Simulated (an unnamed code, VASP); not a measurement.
**Zn11Si16O43 (glassy 59SiO2-41ZnO (mol %)): VASP beside the unnamed code**

One calculation is typed for both programs; each brings its own data sets. How far apart do they land? Of the first pair: The structure shown is the start of the unnamed-code relaxation below; VASP solves that cell, so the two are compared at the walk's first step.

Method: plane waves, with VASP 6.6.1 beside it; PBEsol, in the unnamed code.

## (1) Set-up

The cell holds 140 atoms: 32 Si, 22 Zn and 86 O. Its edges and angles: a = 12.245 Å, b = 12.245 Å, c = 12.245 Å, α = 90.0°, β = 90.0°, γ = 90.0°. As first built, before any earlier steps moved the atoms or strained the cell (in the runner's words): 140 atoms (32 Si, 22 Zn, 86 O) placed at random at 3.08 g/cm^3, melted at 4000 K for 10 ps at fixed volume with the Morse and Coulomb pair potential with partial charges (Pedone, Malavasi, Menziani, Cormack and Segre, J. Phys. Chem. B 110, 11780 (2006)). Quenched from 4000 K to 300 K at 50 K/ps and fixed volume, held 10 ps at zero pressure, then minimised at fixed cell.

## (2) the unnamed code: relaxation, PBEsol

The unnamed code runs on its default PAW (the set named soft_2) files.

The two programs are compared at the cell with which this relaxation starts, whose forces are those of its first step.

Contents of input.yaml:

```yaml
crystal:
  lattice:
    - [12.24528, 0.0, 0.0]
    - [0.0, 12.24528, 0.0]
    - [0.0, 0.0, 12.24528]
  atoms:
    - { symbol: Si, position: [0.0999, 0.02325, 0.6879] }
    - { symbol: Si, position: [0.77795, 0.70374, 0.04334] }
    - { symbol: Si, position: [0.68118, 0.28292, 0.70627] }
    - { symbol: Si, position: [0.22772, 0.08714, 0.89836] }
    - { symbol: Si, position: [0.39918, 0.57818, 0.95534] }
    - { symbol: Si, position: [0.84353, 0.12564, 0.93377] }
    - { symbol: Si, position: [0.43111, 0.44977, 0.48727] }
    - { symbol: Si, position: [0.0904, 0.71712, 0.51365] }
    - { symbol: Si, position: [0.19997, 0.30897, 0.01607] }
    - { symbol: Si, position: [0.44592, 0.98886, 0.84637] }
    - { symbol: Si, position: [0.63805, 0.10231, 0.2624] }
    - { symbol: Si, position: [0.89722, 0.62881, 0.81913] }
    - { symbol: Si, position: [0.68032, 0.69752, 0.6941] }
    - { symbol: Si, position: [0.00181, 0.77136, 0.12722] }
    - { symbol: Si, position: [0.43749, 0.20596, 0.69806] }
    - { symbol: Si, position: [0.21364, 0.94017, 0.47102] }
    - { symbol: Si, position: [0.37054, 0.82882, 0.18734] }
    - { symbol: Si, position: [0.1052, 0.77017, 0.7585] }
    - { symbol: Si, position: [0.67617, 0.9894, 0.48089] }
    - { symbol: Si, position: [0.64576, 0.2734, 0.96618] }
    - { symbol: Si, position: [0.07425, 0.27155, 0.43573] }
    - { symbol: Si, position: [0.03151, 0.46247, 0.70138] }
    - { symbol: Si, position: [0.66138, 0.74333, 0.42903] }
    - { symbol: Si, position: [0.3494, 0.76306, 0.79492] }
    - { symbol: Si, position: [0.38229, 0.06799, 0.27841] }
    - { symbol: Si, position: [0.69382, 0.42508, 0.5085] }
    - { symbol: Si, position: [0.45615, 0.62443, 0.31737] }
    - { symbol: Si, position: [0.03321, 0.99938, 0.04356] }
    - { symbol: Si, position: [0.05382, 0.95198, 0.28806] }
    - { symbol: Si, position: [0.31778, 0.22114, 0.47636] }
[... 104 atom lines left out ...]
    - { symbol: O, position: [0.72146, 0.32489, 0.42565] }
    - { symbol: O, position: [0.0368, 0.82828, 0.2415] }
    - { symbol: O, position: [0.64064, 0.87359, 0.42496] }
    - { symbol: O, position: [0.36914, 0.93999, 0.25754] }
    - { symbol: O, position: [0.02103, 0.86947, 0.03836] }
    - { symbol: O, position: [0.3797, 0.47539, 0.60224] }
kpoints:
  mp_grid: { grid: [1, 1, 1] }
hamiltonian:
  xc: pbesol
scf:
  occupations: { method: fermi_dirac, width: 0.025 }
output:
  forces: true
relax:
  f_tol: 0.05
  max_steps: 120
```

On the command line:

```sh
> dft run input.yaml --threads 4 --pin off --max-ram 8192MiB --backend cpu --events-out ev --progress --plain --runs-dir out
```

Numbers of over 12 decimals in the logs are rounded to 6 here.

Log:

```text
Engine: dft, aarch64-unknown-linux-gnu
Pseudopotentials: kind: paw
Pseudopotential: Si, paw, valence charge 4, recommended cutoff 420 eV (normal), Si.paw
Pseudopotential: Zn, paw, valence charge 12, recommended cutoff 420 eV (normal), Zn.paw
Pseudopotential: O, paw, valence charge 6, recommended cutoff 420 eV (normal), O.paw
Functional definition: PBEsol
  exchange = pbesol_x
  correlation = pbesol_c
Crystal: 140 atoms, lattice volume = 1836.142 Å³
Basis set: ecut = 420 eV, 35825 PW (Γ), exchange–correlation on 180×180×180 points (8 copies of the dense FFT grid, shifted against one another)
Bands: 594, of which v1, the nominal top of the filled ones, is band 454 counted from 1 (453 counted from 0)
Symmetry: 1 space group operations
Space group: P1 (ITA 1), of the structure as read, at distance tolerance 1.2e-4 Å
k-points: 1
Non-local potential: Si, projectors of the file, l = 0: 2, l = 1: 2, l = 2: 2
Non-local potential: Zn, projectors of the file, l = 0: 2, l = 1: 2, l = 2: 3, l = 3: 1
Non-local potential: O, projectors of the file, l = 0: 2, l = 1: 2, l = 2: 1
PAW form: soft (Blöchl's): semilocal exchange-correlation on the pseudo side does not see the compensation charge
PAW frozen core: Si, regenerated for the run's functional, and the local potential with it (the file was generated under x = pbe(κ = 0.804, μ = 0.219515), c = pbe(β = 0.066725))
PAW frozen core: Zn, regenerated for the run's functional, and the local potential with it (the file was generated under x = pbe(κ = 0.804, μ = 0.219515), c = pbe(β = 0.066725))
PAW frozen core: O, regenerated for the run's functional, and the local potential with it (the file was generated under x = pbe(κ = 0.804, μ = 0.219515), c = pbe(β = 0.066725))
PAW one-centre angular grid: Si, 110 points (default); XC on 64 Gauss nodes
PAW one-centre angular grid: Zn, 590 points (default); XC on 64 Gauss nodes
PAW one-centre angular grid: O, 110 points (default); XC on 64 Gauss nodes
Initial density: superposition of atomic densities (neutral atoms: chi_scale 0, normalization atom), corrected by the library's trained network
Initial wavefunctions: pseudopotential atomic-orbital guess
Functional: x = pbesol(κ = 0.804, μ = 0.123457), c = pbesol(β = 0.046)
SCF iter   1: F=—  HF=-140399.882483 eV  |F-HF|=—  |Δ(HF+E_count)|=         —  Δρ=1.25e-2  dr2=2.30e0  ethr=1.77e-3  ⟨swp⟩=6.0  Hψ=2593  notcnv=0  defer=46
preconditioner: auto → Resta (q_TF=auto, 2.426 Å⁻¹)  ε∞=4.1  [insulator: Δε(μ)=2.370 eV  Ē_g=14.794 eV  σ=0.025 eV  W_gap=1.00  n_scr=460 (ndim 8)  ℏωp=26.1 eV  f_vac=0.157  D(μ)=0.00/eV (n_scr^D=0)  ε∞_Penn≈4.1]
SCF iter   2: F=—  HF=-140399.215350 eV  |F-HF|=—  |Δ(HF+E_count)|=   6.67e-1  Δρ=1.92e-3  dr2=6.69e-2  ethr=2.53e-4  ⟨swp⟩=2.0  Hψ=1073  notcnv=0  defer=133
SCF iter   3: F=—  HF=-140399.210905 eV  |F-HF|=—  |Δ(HF+E_count)|=   4.44e-3  Δρ=9.41e-4  dr2=2.60e-2  ethr=7.37e-6  ⟨swp⟩=2.0  Hψ=849  notcnv=0  defer=133
SCF iter   4: F=—  HF=-140399.214199 eV  |F-HF|=—  |Δ(HF+E_count)|=   3.29e-3  Δρ=5.59e-4  dr2=5.90e-3  ethr=2.86e-6  ⟨swp⟩=2.0  Hψ=850  notcnv=0  defer=133
SCF iter   5: F=—  HF=-140399.213268 eV  |F-HF|=—  |Δ(HF+E_count)|=   9.31e-4  Δρ=1.57e-4  dr2=6.32e-4  ethr=6.50e-7  ⟨swp⟩=2.0  Hψ=976  notcnv=0  defer=133
SCF iter   6: F=—  HF=-140399.213460 eV  |F-HF|=—  |Δ(HF+E_count)|=   1.92e-4  Δρ=1.28e-4  dr2=2.55e-4  ethr=6.97e-8  ⟨swp⟩=2.0  Hψ=844  notcnv=0  defer=133
SCF iter   7: F=-140399.213488 eV  HF=-140399.213475 eV  |F-HF|=1.33e-5  |Δ(HF+E_count)|=   1.50e-5  Δρ=2.59e-5  dr2=1.41e-5  ethr=6.88e-9  ⟨swp⟩=2.0  Hψ=1895  notcnv=0
SCF 1 converged in 7 iterations: F = -140399.213488 eV  dr2 = 1.41e-5
  greatest PAW one-centre occupation: 0.992 electrons in one spin orbital (limit 2), on the Zn atom at site 43 (counted from 0), in its partial waves of l = 2
relax step   1: F+E_penalty+E_count = -140399.21348836 eV  Δ(F+E_penalty+E_count) = +0.000e0 eV  max|allowed force component| = 2.964e0 eV/Å  Δτ_max = 0.0000 Å  (7 SCF iters, dr2 threshold 6.25e-5 eV, accepted)
Initial density: handed on by an earlier stage of this run
Initial wavefunctions: those handed on with the density
iter 1 solved again at ethr=7.37e-5 eV; its pass at ethr=3.10e-3 eV (dr2=6.69e-1 eV) is discarded
SCF iter   1: F=—  HF=-140402.380953 eV  |F-HF|=—  |Δ(HF+E_count)|=         —  Δρ=8.41e-3  dr2=6.68e-1  ethr=7.37e-5  ⟨swp⟩=2.0  Hψ=1978  notcnv=0  defer=133
preconditioner: auto → Resta (q_TF=auto, 2.426 Å⁻¹)  ε∞=4.1  [insulator: Δε(μ)=2.532 eV  Ē_g=14.848 eV  σ=0.025 eV  W_gap=1.00  n_scr=460 (ndim 8)  ℏωp=26.1 eV  f_vac=0.153  D(μ)=0.00/eV (n_scr^D=0)  ε∞_Penn≈4.1]
SCF iter   2: F=—  HF=-140402.159790 eV  |F-HF|=—  |Δ(HF+E_count)|=   2.21e-1  Δρ=3.99e-3  dr2=1.49e-1  ethr=7.36e-5  ⟨swp⟩=2.0  Hψ=745  notcnv=0  defer=133
[...]
- { symbol: Zn, position: [0.265561, 0.394904, 0.809067] }
    - { symbol: Zn, position: [0.581232, 0.502357, 0.103956] }
    - { symbol: Zn, position: [0.906098, 0.129103, 0.392065] }
    - { symbol: Zn, position: [0.796485, 0.440648, 0.091112] }
    - { symbol: Zn, position: [0.477166, 0.565357, 0.719478] }
    - { symbol: Zn, position: [0.401241, 0.217263, 0.063288] }
    - { symbol: Zn, position: [0.993132, 0.340413, 0.899556] }
    - { symbol: Zn, position: [0.314262, 0.483497, 0.168327] }
    - { symbol: Zn, position: [0.565578, 0.974347, 0.070552] }
    - { symbol: Zn, position: [0.439896, -0.00244026, 0.548452] }
    - { symbol: Zn, position: [0.261270, 0.577594, 0.643545] }
    - { symbol: Zn, position: [0.180775, 0.146232, 0.216214] }
    - { symbol: Zn, position: [0.534968, 0.749318, 1.004423] }
    - { symbol: Zn, position: [0.821681, 0.570163, 0.330250] }
    - { symbol: Zn, position: [0.927215, 0.230176, 0.659886] }
    - { symbol: Zn, position: [0.214747, 0.705473, 0.088680] }
    - { symbol: Zn, position: [0.984177, 0.286272, 0.183360] }
    - { symbol: Zn, position: [0.029967, 0.522235, 0.133874] }
    - { symbol: Zn, position: [0.697960, 0.901207, 0.874845] }
    - { symbol: Zn, position: [0.870916, 0.600356, 0.566726] }
    - { symbol: Zn, position: [0.876254455445, 0.850127, 0.442567] }
    - { symbol: O, position: [0.911499, 0.214824, 0.873942] }
    - { symbol: O, position: [0.136426, 0.699345, 0.631188] }
    - { symbol: O, position: [0.467650, 0.526613, 0.216266] }
    - { symbol: O, position: [0.394882, 0.724507, 0.277195] }
    - { symbol: O, position: [0.952911, 0.729439, 0.512908] }
    - { symbol: O, position: [0.062238, 0.669716, 0.088462] }
    - { symbol: O, position: [0.793337, 0.025344, 0.850195] }
    - { symbol: O, position: [0.192933, 0.255343, 0.507579] }
    - { symbol: O, position: [0.069848, 0.895727, 0.703010] }
    - { symbol: O, position: [0.553458, 0.253776, 0.663562] }
    - { symbol: O, position: [0.397638, 0.552352, 0.411985] }
    - { symbol: O, position: [0.330196, 0.00661156, 0.912426] }
    - { symbol: O, position: [0.713984, 0.070000, 0.377170] }
    - { symbol: O, position: [0.254787, 0.193629, 0.950955] }
    - { symbol: O, position: [0.165929, 0.982478, 0.344909] }
    - { symbol: O, position: [0.765392, 0.435874, 0.252700] }
    - { symbol: O, position: [0.320072, 0.133713, 0.385973] }
    - { symbol: O, position: [0.482272, 0.845284, 0.116671] }
    - { symbol: O, position: [0.176981, 0.077455, 0.767632] }
    - { symbol: O, position: [0.947640, 0.404298, 0.072465] }
    - { symbol: O, position: [0.973508, 0.229567, 0.497609] }
    - { symbol: O, position: [0.688425, 0.788637, -0.00453827] }
    - { symbol: O, position: [0.859758, 0.741454, 0.127160] }
    - { symbol: O, position: [0.391874, 0.724345, 0.902278] }
[...]
- { symbol: O, position: [0.170378, 0.507942, 0.235767] }
    - { symbol: O, position: [0.110253, 0.240274, 0.101255] }
    - { symbol: O, position: [0.734128, 0.316572, 0.434859] }
    - { symbol: O, position: [0.027553, 0.821502, 0.244711] }
    - { symbol: O, position: [0.633691, 0.868561, 0.414733] }
    - { symbol: O, position: [0.389426, 0.944333, 0.283000] }
    - { symbol: O, position: [0.00532273, 0.868886, 0.035321] }
    - { symbol: O, position: [0.392148, 0.482428, 0.612631] }
```

Elapsed: 7.5 min, on 4 threads of Arm Neoverse V2, shared host; peak memory 3 GiB.

## (3) VASP: single point, PBEsol, start cell, pair 1

The same cell, functional, mesh and smearing now go to VASP, with its own data sets.

Lines of VASP's logs that name or quote its potential files are left out.

Contents of INCAR:

```
SYSTEM = Zn11Si16O43
PREC = Accurate
ENCUT = 520
EDIFF = 1E-06
NELM = 120
ISMEAR = -1
SIGMA = 0.025
LREAL = Auto
ALGO = Normal
GGA = PS
NBANDS = 552
LORBIT = 11
LWAVE = .FALSE.
LCHARG = .FALSE.
ISIF = 2
LASPH = .TRUE.
GGA_COMPAT = .FALSE.
EFERMI = MIDGAP
```

Contents of POSCAR:

```
Zn11Si16O43
1.0
   12.2452800000      0.0000000000      0.0000000000
    0.0000000000     12.2452800000      0.0000000000
    0.0000000000      0.0000000000     12.2452800000
Si Zn O
32 22 86
Direct
    0.0998997165      0.0232497746      0.6878977043
    0.7779487280      0.7037405433      0.0433391478
    0.6811767473      0.2829171730      0.7062721310
    0.2277203951      0.0871437811      0.8983624711
    0.3991823788      0.5781819607      0.9553395267
    0.8435331818      0.1256402467      0.9337720330
    0.4311130493      0.4497733004      0.4872734637
    0.0904021795      0.7171171259      0.5136509741
    0.1999709276      0.3089680269      0.0160714986
    0.4459187540      0.9888626475      0.8463669267
    0.6380499262      0.1023088080      0.2624031464
    0.8972191734      0.6288137143      0.8191319431
    0.6803192740      0.6975177374      0.6940960109
    0.0018129434      0.7713584336      0.1272163642
    0.4374910169      0.2059569075      0.6980567206
    0.2136415011      0.9401663335      0.4710223041
    0.3705427724      0.8288173076      0.1873374884
    0.1051997178      0.7701661375      0.7584963349
    0.6761707368      0.9894016307      0.4808873296
    0.6457590190      0.2734033032      0.9661763553
    0.0742490168      0.2715495277      0.4357270720
    0.0315060170      0.4624720709      0.7013804503
    0.6613813649      0.7433313081      0.4290306142
    0.3493999321      0.7630613592      0.7949185319
    0.3822860727      0.0679935453      0.2784093136
    0.6938183529      0.4250780709      0.5084979682
    0.4561512681      0.6244283512      0.3173712647
    0.0332127971      0.9993809860      0.0435596409
    0.0538166543      0.9519831315      0.2880620125
    0.3177795853      0.2211382672      0.4763631375
[... 104 atom lines left out ...]
    0.7214616571      0.3248925300      0.4256497197
    0.0367978519      0.8282783244      0.2414971320
    0.6406386787      0.8735937439      0.4249637411
    0.3691381496      0.9399866724      0.2575359649
    0.0210285106      0.8694697059      0.0383576366
    0.3796973201      0.4753913345      0.6022402101
```

Contents of KPOINTS:

```
Automatic mesh
0
Gamma
1 1 1
0 0 0
```

The projector-augmented-wave data sets are Si, Zn and O (PBE family, release 64).

On the command line:

```sh
> export OMP_NUM_THREADS=3
> mpirun -np 1 vasp_gam
```

Log:

```text
[banner, memory and clock lines left out]
running    1 mpi-ranks, on    1 nodes
[...]
Offloading initialized ...    1 GPUs detected
[...]
|                                                                             |
|               ----> ADVICE to this user running VASP <----                  |
|                                                                             |
|     You enforced a specific xc type in the INCAR file but a different       |
|     [... a line on the potential file left out ...]
|     I HOPE YOU KNOW WHAT YOU ARE DOING!                                     |
|                                                                             |

 LDA part: xc-table for (Slater+PW92), standard interpolation
 POSCAR, INCAR and KPOINTS ok, starting setup
[...]
entering main loop
       N       E                     dE             d eps       ncg     rms          rms(c)
DAV:   1     0.159237933601E+05    0.15924E+05   -0.43829E+05  1104   0.203E+03
DAV:   2     0.205022535550E+04   -0.13874E+05   -0.13331E+05  1192   0.581E+02
DAV:   3    -0.868575612913E+03   -0.29188E+04   -0.28061E+04  1192   0.262E+02
DAV:   4    -0.112010374712E+04   -0.25153E+03   -0.24896E+03  1280   0.862E+01
[...]
DAV:  20    -0.983517962616E+03   -0.88307E-06   -0.18290E-04  1456   0.431E-02    0.167E-02
DAV:  21    -0.983517962801E+03   -0.18487E-06   -0.26125E-05  1256   0.128E-02    0.135E-02
DAV:  22    -0.983517961868E+03    0.93292E-06   -0.21447E-06   824   0.161E-02
   1 F= -.98351796E+03 E0= -.98351796E+03  d E =-.779341E-20
```

Hardware: 1 × NVIDIA H100 80GB HBM3 (shared with other runs) with 1 MPI rank × 3 threads of AMD EPYC 7R13 (Zen 3), shared host.

Parts of OUTCAR (step 3):

```text
  Total       36.6701607     36.1623129     33.6034929     -9.3801326     -8.9328845     -9.4499655
  in kB       31.9975875     31.5544505     29.3216796     -8.1849004     -7.7946414     -8.2458351
  external PRESSURE =      30.9579059 kB  Pullay stress =       0.0000000 kB

  FREE ENERGIE OF THE ION-ELECTRON SYSTEM (eV)
  ---------------------------------------------------
  free  energy   TOTEN  =      -983.5179618678 eV

  energy  without entropy=     -983.5179618678  energy(sigma->0) =     -983.51796187

[... 3 further parts left out ...]
[key lines of the parts left out:]
E-fermi :   2.7146
```

The run ends at a pressure of 3.10 GPa, with forces up to 3.3 eV/Å.

## (4) Comparison

Known differences besides the potentials themselves: the cutoff is 420 eV in the unnamed code and 520 eV in VASP (PREC = Accurate, projectors in real space); the unnamed code makes its cores anew for this functional, VASP keeps those of its PBE data sets. Total energies have different zeros and are not compared.

Forces on 9 of the 140 atoms, those with the largest forces and the largest differences (eV/Å; atoms numbered as in POSCAR):

```tsv
atom	unnamed code x, y, z	VASP x, y, z
O83	-0.970, 1.574, -1.814	-1.024, 1.671, -1.908
O94	-0.434, -1.890, -2.295	-0.465, -1.957, -2.365
O98	2.503, 0.050, 0.887	2.603, 0.024, 0.910
O99	-2.384, 1.065, 1.920	-2.440, 1.124, 1.996
O105	-1.749, 1.653, 1.423	-1.832, 1.718, 1.490
O110	2.623, 0.167, 0.350	2.734, 0.143, 0.365
O115	1.609, -0.584, -0.918	1.712, -0.588, -0.976
O122	-0.379, -2.964, 0.462	-0.381, -3.064, 0.477
O124	0.632, -1.617, -2.120	0.692, -1.675, -2.185
```

The forces differ by 35 meV/Å r.m.s., which is 3.8 % of the r.m.s. force of 0.919 eV/Å (both taken over all components).

## (5) the unnamed code: relaxation, PBEsol

This run makes the geometry at which the two programs are then compared.

The structure compared here is the end of the unnamed-code relaxation.

This is the run of step 2 again, met here at its other cell.

[end of part 1 of 2]

[Lines on the potential files, build, host, timing and source positions are cut from VASP's logs without a mark.]

[Logs are printed without paths, hosts, clocks, repeated set-up lines and the standing remarks that a program may print on its own settings, such as how far it seeks lower states.]

[Hosts, paths, dates, database ids (printed as entryN), source tags and the programs' standing remarks are cut or masked in the printed files.]

[VASP runs that did not converge can be left out without a line of their own.]
